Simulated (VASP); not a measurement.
# Sc12In12HN in VASP: further runs

Runs on Sc12In12HN. Level: PBE+D3(BJ). Tasks: single point.

Program: VASP 6.6.1. These are calculated values, not measurements. Logs are shortened: lines on timing, memory, paths and dates and some standing lists are left out, and cuts for length are marked.

## (1) The structure

The cell holds a slab with vacuum, 26 atoms: a = 9.037 Å, b = 8.759 Å, c = 17.518 Å, α = 90.00°, β = 90.00°, γ = 90.00°.

## (2) Single point, PBE+D3(BJ)

Input file INCAR:

```
PREC = Accurate
ENCUT = 520
EDIFF = 1E-6
ISMEAR = -1
SIGMA = 0.1
LREAL = Auto
LASPH = T
NELM = 100
ALGO = Normal
ISIF = 2
LWAVE = F
LCHARG = T
GGA = PE
IVDW = 12
LELF = T
LVHAR = T
NBANDS = 166
```

Input file KPOINTS:

```
Automatic mesh
0
Gamma
  1 1 1
```

Input file POSCAR:

```
Sc12In12HN
1.0
    9.0366650000      0.0000000000      0.0000000000
    0.0000000000      8.7594710000      0.0000000000
    0.0000000000      0.0000000000     17.5183330000
Sc In N H
12 12 1 1
Direct
    0.0000000000      0.0000000000      0.0570830569
    0.2499152066     -0.0000570811      0.1860850573
   -0.0000663962     -0.0000799135      0.3153953062
    0.0000000000      0.4999959472      0.0570830569
    0.2499373386      0.5000301959      0.1860565158
    0.0000221321      0.5000758607      0.3151441407
    0.4999964035      0.0000000000      0.0570830569
    0.7500665345     -0.0000342486      0.1862334732
    0.5002951863     -0.0002854054      0.3165940504
    0.4999964035      0.4999959472      0.0570830569
    0.7500444024      0.4999959472      0.1861592653
    0.4999853375      0.5000187797      0.3154980557
    0.2500037348      0.2500036817      0.0570830569
    0.0000110660      0.2500150979      0.1860393908
    0.2499926688      0.2500036817      0.3149900165
    0.2500037348      0.7499996290      0.0570830569
    0.0000331981      0.7499996290      0.1860051410
    0.2498820085      0.7499767965      0.3149900165
    0.7500001383      0.2500036817      0.0570830569
    0.4999853375      0.2499922655      0.1860336825
    0.7500112044      0.2500265142      0.3149500583
    0.7500001383      0.7499996290      0.0570830569
    0.4999632055      0.7499996290      0.1860165576
    0.7501882608      0.7499767965      0.3150299746
    0.6123829975      0.8649723254      0.5308838461
    0.6358429797      0.8663536873      0.5887774824
```

Potentials or basis: VASP PAW PBE potentials, release 64 (Sc_sv, In_d, N, H).

Launch:

```console
$ cat potpaw_PBE.64/Sc_sv/POTCAR potpaw_PBE.64/In_d/POTCAR potpaw_PBE.64/N/POTCAR potpaw_PBE.64/H/POTCAR > POTCAR
$ mpirun -np 1 vasp_gam > vasp.out
```

OUTCAR:

```text
PREC = Accurate
   ENCUT = 520
   EDIFF = 1E-6
   ISMEAR = -1
   LREAL = Auto
   LASPH = T
   NELM = 100
   ISIF = 2
   GGA = PE
   IVDW = 12
 IVDW          = 12

 ion  position               nearest neighbor table
   1  0.000  0.000  0.057-  17 3.15  22 3.15  19 3.15  16 3.15  14 3.15  13 3.15   2 3.19   8 3.20

   2  0.250  1.000  0.186-  17 3.15  18 3.15  15 3.15  14 3.15  23 3.15  16 3.15  20 3.15  13 3.15
                             1 3.19   7 3.20   3 3.20   9 3.22
   3  1.000  1.000  0.315-  24 3.14  18 3.15  21 3.15  15 3.15  17 3.15  14 3.15   8 3.20   2 3.20

   4  0.000  0.500  0.057-  17 3.15  14 3.15  19 3.15  13 3.15  22 3.15  16 3.15   5 3.19  11 3.20

   5  0.250  0.500  0.186-  17 3.15  18 3.15  14 3.15  15 3.15  16 3.15  23 3.15  13 3.15  20 3.15
                             4 3.19  10 3.20   6 3.20  12 3.20
   6  0.000  0.500  0.315-  24 3.14  18 3.14  15 3.15  21 3.15  17 3.15  14 3.15  11 3.20   5 3.20

   7  0.500  0.000  0.057-  23 3.15  20 3.15  16 3.15  13 3.15  22 3.15  19 3.15   2 3.20   8 3.20

   8  0.750  1.000  0.186-  21 3.14  24 3.14  17 3.15  14 3.15  23 3.15  20 3.15  22 3.15  19 3.15
                             3 3.20   1 3.20   7 3.20   9 3.21
   9  0.500  1.000  0.317-  24 3.14  21 3.15  18 3.15  15 3.15  23 3.17  20 3.17   8 3.21   2 3.22

  10  0.500  0.500  0.057-  23 3.15  20 3.15  13 3.15  16 3.15  19 3.15  22 3.15   5 3.20  11 3.20

  11  0.750  0.500  0.186-  21 3.14  24 3.15  14 3.15  17 3.15  20 3.15  23 3.15  19 3.15  22 3.15
                             6 3.20   4 3.20  10 3.20  12 3.20
  12  0.500  0.500  0.315-  15 3.15  21 3.15  18 3.15  24 3.15  23 3.15  20 3.15  11 3.20   5 3.20

  13  0.250  0.250  0.057-  10 3.15   7 3.15   4 3.15   1 3.15   5 3.15   2 3.15  20 3.19  14 3.19

  14  0.000  0.250  0.186-   5 3.15  11 3.15   2 3.15   4 3.15   8 3.15   1 3.15   6 3.15   3 3.15
                            21 3.19  15 3.19  13 3.19  19 3.19
  15  0.250  0.250  0.315-   2 3.15   5 3.15  12 3.15   6 3.15   3 3.15   9 3.15  14 3.19  20 3.19

  16  0.250  0.750  0.057-   7 3.15  10 3.15   5 3.15   1 3.15   4 3.15   2 3.15  17 3.19  23 3.19

  17  0.000  0.750  0.186-   2 3.15   5 3.15   1 3.15   4 3.15   8 3.15  11 3.15   6 3.15   3 3.15
                            16 3.19  18 3.19  22 3.19  24 3.19
  18  0.250  0.750  0.315-   6 3.14   2 3.15   3 3.15   5 3.15  12 3.15   9 3.15  17 3.19  23 3.20

  19  0.750  0.250  0.057-   4 3.15  10 3.15   1 3.15   7 3.15  11 3.15   8 3.15  20 3.19  14 3.19

  20  0.500  0.250  0.186-   7 3.15  10 3.15  11 3.15   5 3.15   8 3.15   2 3.15  12 3.15   9 3.17
                            21 3.19  13 3.19  15 3.19  19 3.19
  21  0.750  0.250  0.315-   8 3.14  11 3.14  12 3.15   3 3.15   9 3.15   6 3.15  14 3.19  20 3.19

  22  0.750  0.750  0.057-   1 3.15   4 3.15   7 3.15  10 3.15  11 3.15   8 3.15  17 3.19  23 3.19

  23  0.500  0.750  0.186-   7 3.15  10 3.15   2 3.15   5 3.15   8 3.15  11 3.15  12 3.15   9 3.17
                            16 3.19  22 3.19  18 3.20  24 3.20
  24  0.750  0.750  0.315-   9 3.14   8 3.14   3 3.14   6 3.14  11 3.15  12 3.15  17 3.19  23 3.20

  25  0.612  0.865  0.531-  26 1.04
  26  0.636  0.866  0.589-  25 1.04

  LATTYP: Found a simple orthorhombic cell.
 ALAT       =     8.7594710000
 B/A-ratio  =     1.0316450617
 C/A-ratio  =     1.9999304753

  Lattice vectors:

 A1 = (   0.0000000000,  -8.7594710000,   0.0000000000)
 A2 = (   9.0366650000,   0.0000000000,   0.0000000000)
 A3 = (   0.0000000000,   0.0000000000,  17.5183330000)

Analysis of symmetry for initial positions (statically):
=====================================================================
 Subroutine PRICEL returns:
 Original cell was already a primitive cell.

 Routine SETGRP: Setting up the symmetry group for a
 simple orthorhombic supercell.

 Subroutine GETGRP returns: Found  1 space group operations
 (whereof  1 operations were pure point group operations)
 out of a pool of  8 trial point group operations.

The static configuration has the point symmetry C_1 .

Analysis of symmetry for dynamics (positions and initial velocities):
=====================================================================
 Subroutine PRICEL returns:
 Original cell was already a primitive cell.

 Routine SETGRP: Setting up the symmetry group for a
 simple orthorhombic supercell.

 Subroutine GETGRP returns: Found  1 space group operations
 (whereof  1 operations were pure point group operations)
 out of a pool of  8 trial point group operations.

The dynamic configuration has the point symmetry C_1 .

 Subroutine INISYM returns: Found  1 space group operations
 (whereof  1 operations are pure point group operations),
 and found     1 'primitive' translations

----------------------------------------------------------------------------------------

                                     Primitive cell

  volume of cell :    1386.6883

  direct lattice vectors                    reciprocal lattice vectors
     9.036665000  0.000000000  0.000000000     0.110660293  0.000000000  0.000000000
     0.000000000  8.759471000  0.000000000     0.000000000  0.114162145  0.000000000
     0.000000000  0.000000000 17.518333000     0.000000000  0.000000000  0.057083057

  length of vectors
     9.036665000  8.759471000 17.518333000     0.110660293  0.114162145  0.057083057

  position of ions in fractional coordinates (direct lattice)
     0.000000000  0.000000000  0.057083057
     0.249915207  0.999942919  0.186085057
     0.999933604  0.999920086  0.315395306
     0.000000000  0.499995947  0.057083057
     0.249937339  0.500030196  0.186056516
     0.000022132  0.500075861  0.315144141
[... 18 lines left out ...]
     0.612382997  0.864972325  0.530883846
     0.635842980  0.866353687  0.588777482

  ion indices of the primitive-cell ions
   primitive index   ion index
                 1           1
                 2           2
                 3           3
                 4           4
                 5           5
                 6           6
[... 18 lines left out ...]
                25          25
                26          26

----------------------------------------------------------------------------------------

 KPOINTS: Automatic mesh

Automatic generation of k-mesh.
 Grid dimensions read from file:
 generate k-points for:    1    1    1

 Generating k-lattice:

  Cartesian coordinates                     Fractional coordinates (reciprocal lattice)
     0.110660293  0.000000000  0.000000000     1.000000000  0.000000000  0.000000000
     0.000000000  0.114162145  0.000000000     0.000000000  1.000000000  0.000000000
     0.000000000  0.000000000  0.057083057     0.000000000  0.000000000  1.000000000

  Length of vectors
     0.110660293  0.114162145  0.057083057

  Shift w.r.t. Gamma in fractional coordinates (k-lattice)
     0.000000000  0.000000000  0.000000000

 Subroutine IBZKPT returns following result:
 ===========================================

 Found      1 irreducible k-points:

 Following reciprocal coordinates:
            Coordinates               Weight
  0.000000  0.000000  0.000000      1.000000
   k-points           NKPTS =      1   k-points in BZ     NKDIM =      1   number of bands    NBANDS=    166
   number of dos      NEDOS =    301   number of ions     NIONS =     26
   total plane-waves  NPLWV = 686000
   dimension x,y,z NGX =    70 NGY =   70 NGZ =  140
   dimension x,y,z NGXF=   140 NGYF=  140 NGZF=  280
   ions per type =              12  12   1   1
   NGX,Y,Z   is equivalent  to a cutoff of  12.88, 13.29, 13.29 a.u.
   NGXF,Y,Z  is equivalent  to a cutoff of  25.76, 26.57, 26.57 a.u.
 SYSTEM =  unknown system
   PREC   = accura    normal or accurate (medium, high low for compatibility)
   ISTART =      0    job   : 0-new  1-cont  2-samecut
   ICHARG =      2    charge: 1-file 2-atom 10-const
   ISPIN  =      1    spin polarized calculation?
   LNONCOLLINEAR =      F non collinear calculations
   LSORBIT =      F    spin-orbit coupling
   LASPH  =      T    aspherical Exc in radial PAW
   ENCUT  =  520.0 eV  38.22 Ry    6.18 a.u.  16.80 16.29 32.57*2*pi/ulx,y,z
   NELM   =    100;   NELMIN=  2; NELMDL= -5     # of ELM steps
   EDIFF  = 0.1E-05   stopping-criterion for ELM
   LREAL  =      T    real-space projection
   EDIFFG = 0.1E-04   stopping-criterion for IOM
   NSW    =      0    number of steps for IOM
   IBRION =     -1    ionic relax: 0-MD 1-quasi-New 2-CG
   NFREE  =      0    steps in history (QN), initial steepest desc. (CG)
   ISIF   =      2    stress and relaxation
   ISYM   =      2    0-nonsym 1-usesym 2-fastsym
   POTIM  = 0.5000    time-step for ionic-motion
   TEBEG  =    0.0;   TEEND  =   0.0 temperature during run
   PSTRESS=    0.0 pullay stress
   NELECT =     294.0000    total number of electrons
   NUPDOWN=      -1.0000    fix difference up-down
   EMIN   =  10.00;   EMAX   =-10.00  energy-range for DOS
   EFERMI =   0.00;   METHOD = LEGACY
   ISMEAR =    -1;   SIGMA  =   0.10  broadening in eV -4-tet -1-fermi 0-gaus
   EFERMI_NEDOS =   21; number of points for ismear=-14 and -15
   IALGO  =     38    algorithm
   IMIX   =      4    mixing-type and parameters
     AMIX     =   0.40;   BMIX     =  1.00
     AMIX_MAG =   1.60;   BMIX_MAG =  1.00
  volume/ion in A,a.u.               =      53.33       359.92
  Fermi-wavevector in a.u.,A,eV,Ry     =   0.976182  1.844717 12.965429  0.952932
  Thomas-Fermi vector in A             =   2.106781
   LORBIT       =      0    0 simple, 1 ext, 2 COOP (PROOUT), +10 PAW based schemes
   GGA     = PE    functional components
   LHFCALC =     F    Hartree Fock is set to
   AEXX    =    0.0000 exact exchange contribution
   IVDW    =    12    specifies the selected vdW correction
   LEPSILON=     F    determine dielectric tensor
   LRPA    =     F    only Hartree local field effects (RPA)
 non-spin polarized calculation
  energy-cutoff  :      520.00
  volume of cell :     1386.69
 maximum number of plane-waves:     18689
 NGX is ok and might be reduce to    70
   NGX = 33   NGY = 33   NGZ = 65

 number of electron     294.0000047 magnetization

 Free energy of the ion-electron system (eV)
  ---------------------------------------------------
  ext. energy  EPLUGINS =         0.00000000
  ---------------------------------------------------
  free energy    TOTEN  =      -112.19522265 eV

  energy without entropy =     -110.76095176  energy(sigma->0) =     -111.47808721

 E-fermi :   0.2275     XC(G=0):  -5.3996

 val. band max:        0.2131440688   @ k =   0.0000   0.0000   0.0000
 cond. band min:       0.2638691973   @ k =   0.0000   0.0000   0.0000
 fundamental gap:      0.0507251285
 Fermi energy:         0.2274716169

 k-point     1 :       0.0000    0.0000    0.0000
  band No.  band energies     occupation
      1     -49.9317      2.00000
      2     -49.8959      2.00000
      3     -49.8904      2.00000
      4     -49.8787      2.00000
      5     -49.8695      2.00000
      6     -49.8687      2.00000
[... 151 lines left out ...]
    158       1.0167      0.00075
    159       1.1269      0.00025
 [bands above 159 left out]

------------------------ aborting loop because EDIFF is reached ----------------------------------------

 Edisp (eV)   -6.39674

 E8    (eV) :    -3.2730

  FORCE on cell =-STRESS in cart. coord.  units (eV):
  Direction    XX          YY          ZZ          XY          YZ          ZX
  --------------------------------------------------------------------------------------
  -------------------------------------------------------------------------------------
  Total     -16.22115   -18.22230    -1.61204     0.05722     0.18504    -0.16358
  in kB     -18.74189   -21.05401    -1.86254     0.06611     0.21380    -0.18900
  external pressure =      -13.89 kB  Pullay stress =        0.00 kB

 VOLUME and BASIS-vectors are now :
 -----------------------------------------------------------------------------
  energy-cutoff  :      520.00
  volume of cell :     1386.69
      direct lattice vectors                 reciprocal lattice vectors
     9.036665000  0.000000000  0.000000000     0.110660293  0.000000000  0.000000000
     0.000000000  8.759471000  0.000000000     0.000000000  0.114162145  0.000000000
     0.000000000  0.000000000 17.518333000     0.000000000  0.000000000  0.057083057

 POSITION                                       TOTAL-FORCE (eV/Angst)
 -----------------------------------------------------------------------------------
      0.00000      0.00000      1.00000         0.004543      0.000029     -0.026929
      2.25840      8.75897      3.25990         0.000761     -0.006642      0.014637
      9.03606      8.75877      5.52520        -0.006777     -0.006544      0.074278
      0.00000      4.37970      1.00000         0.006822      0.003159     -0.024819
      2.25860      4.38000      3.25940        -0.005078      0.003426      0.004478
      0.00020      4.38040      5.52080         0.005777      0.005612      0.022842
[... 18 lines left out ...]
      5.53390      7.57670      9.30020        -0.204549      0.061973     -0.800879
      5.74590      7.58880     10.31440         0.132505     -0.009274      0.303007
 -----------------------------------------------------------------------------------
    total drift:                                0.003016     -0.001030     -0.013443

  FREE ENERGIE OF THE ION-ELECTRON SYSTEM (eV)
  ---------------------------------------------------
  free  energy   TOTEN  =      -118.5919657832 eV

  energy  without entropy=     -117.1576948912  energy(sigma->0) =     -117.87483034
```

It took 9.1 min on 1 thread of AMD EPYC 9R45 (Zen 5), shared host; peak memory 1.2 GiB.

What came out:

```
Free energy                : -118.5920 eV
Largest force              : 0.829 eV/Å
Band gap on the k mesh     : 0.05 eV, direct
Dispersion energy per atom : -0.246 eV
```

Forces in eV/Å, atoms in the order of the input:
```
Sc   0.005  0.000 -0.027
Sc   0.001 -0.007  0.015
Sc  -0.007 -0.007  0.074
Sc   0.007  0.003 -0.025
Sc  -0.005  0.003  0.004
Sc   0.006  0.006  0.023
Sc  -0.004 -0.001 -0.026
Sc  -0.003 -0.005  0.041
Sc   0.046 -0.044  0.371
Sc  -0.006  0.003 -0.019
Sc   0.003  0.001  0.031
Sc  -0.004  0.001  0.092
In   0.011 -0.001 -0.022
In   0.004 -0.001  0.009
In   0.003 -0.003 -0.009
In   0.002  0.000 -0.027
In   0.014  0.004 -0.013
In  -0.036 -0.005 -0.007
In  -0.004 -0.004 -0.016
In  -0.004 -0.010  0.020
In   0.000  0.008 -0.033
In  -0.004  0.004 -0.006
In  -0.013  0.006  0.008
In   0.060 -0.005  0.040
N   -0.205  0.062 -0.801
H    0.133 -0.009  0.303
```

Caveat: spin-orbit coupling is left out, which moves the levels of the heavy elements.

## (3) Single point, PBE+D3(BJ)

Input file INCAR:

```
ALGO = Normal
EDIFF = 1E-6
ENCUT = 520
GGA = PE
ISIF = 2
ISMEAR = -1
IVDW = 12
LASPH = T
LCHARG = T
LELF = T
LREAL = Auto
LVHAR = T
LWAVE = F
NBANDS = 166
NELM = 100
PREC = Accurate
SIGMA = 0.1
```

Input file KPOINTS:

```
k-points
0
Gamma
  1 1 1
```

Input file POSCAR:

```
Sc12In12HN
1.0
    9.0366650000      0.0000000000      0.0000000000
    0.0000000000      8.7594710000      0.0000000000
    0.0000000000      0.0000000000     17.5183330000
Sc In N H
12 12 1 1
Direct
    0.0000000000      0.0000000000      0.0570830569
    0.2498820085     -0.0002739891      0.1862962646
   -0.0002655847     -0.0002739891      0.3164741759
    0.0000000000      0.4999959472      0.0570830569
    0.2497602821      0.5001443580      0.1861250154
    0.0002323866      0.5002356877      0.3154067228
    0.4999964035      0.0000000000      0.0570830569
    0.7500554685     -0.0001712432      0.1868556786
    0.5018444304     -0.0018265943      0.3225592298
    0.4999964035      0.4999959472      0.0570830569
    0.7501439967      0.5000530283      0.1866444713
    0.4998525452      0.5000644445      0.3169137155
    0.2500037348      0.2500036817      0.0570830569
    0.0000663962      0.2500150979      0.1860508075
    0.2500037348      0.2499808493      0.3149728915
    0.2500037348      0.7499996290      0.0570830569
    0.0002545187      0.7500452938      0.1858681417
    0.2494614993      0.7499311317      0.3149785998
    0.7500001383      0.2500036817      0.0570830569
    0.4999300074      0.2498895196      0.1860964739
    0.7500444024      0.2500835952      0.3147788091
    0.7500001383      0.7499996290      0.0570830569
    0.4997861490      0.7500681263      0.1859994327
    0.7507747604      0.7499653803      0.3153553480
    0.6009628552      0.8714795677      0.4891104650
    0.6992070637      0.8483046522      0.5187422799
```

Potentials or basis: VASP PAW PBE potentials, release 64 (Sc_sv, In_d, N, H).

Launch:

```console
$ cat potpaw_PBE.64/Sc_sv/POTCAR potpaw_PBE.64/In_d/POTCAR potpaw_PBE.64/N/POTCAR potpaw_PBE.64/H/POTCAR > POTCAR
$ mpirun -np 1 vasp_gam > vasp.out
```

Wall time 9.4 min (1 thread of AMD EPYC 9R45 (Zen 5), shared host); peak memory 1.2 GiB.

It converged, with:

| Item | Value |
| --- | --- |
| Free energy | -119.6325 eV |
| Largest force | 1.529 eV/Å |
| Band gap on the k mesh | 0.10 eV, direct |
| Dispersion energy per atom | -0.247 eV |

Forces on the atoms (eV/Å):
```
Sc  -0.016  0.004  0.012
Sc   0.027 -0.013  0.041
Sc  -0.003  0.013  0.000
Sc  -0.031  0.011 -0.011
Sc  -0.015  0.004  0.022
Sc   0.030 -0.011 -0.037
Sc  -0.017  0.001 -0.047
Sc  -0.035 -0.005  0.024
Sc   0.267 -0.295  1.037
Sc  -0.010  0.013 -0.008
Sc   0.004  0.031  0.079
Sc  -0.022  0.018  0.080
In   0.086 -0.018 -0.018
In   0.004 -0.010  0.021
In  -0.012 -0.005  0.037
In   0.015 -0.007  0.007
In   0.102  0.018 -0.061
In  -0.083 -0.005  0.013
In  -0.012  0.008  0.020
In  -0.017 -0.028  0.071
In   0.029 -0.031 -0.001
In   0.022 -0.007  0.036
In  -0.028  0.035  0.078
In  -0.069  0.108  0.389
N   -0.135  0.185 -1.511
H   -0.081 -0.015 -0.274
```

Levels at points of the mesh, in eV from the valence-band top:
```tsv
k point	band 145	band 146	band 147	band 148	band 149	band 150	band 151	band 152
(0.00, 0.00, 0.00)	-0.09	-0.07	-0.04	0.00	0.10	0.17	0.22	0.25
```

Caveat: spin-orbit coupling is left out, which moves the levels of the heavy elements.

[end of part 1 of 2]
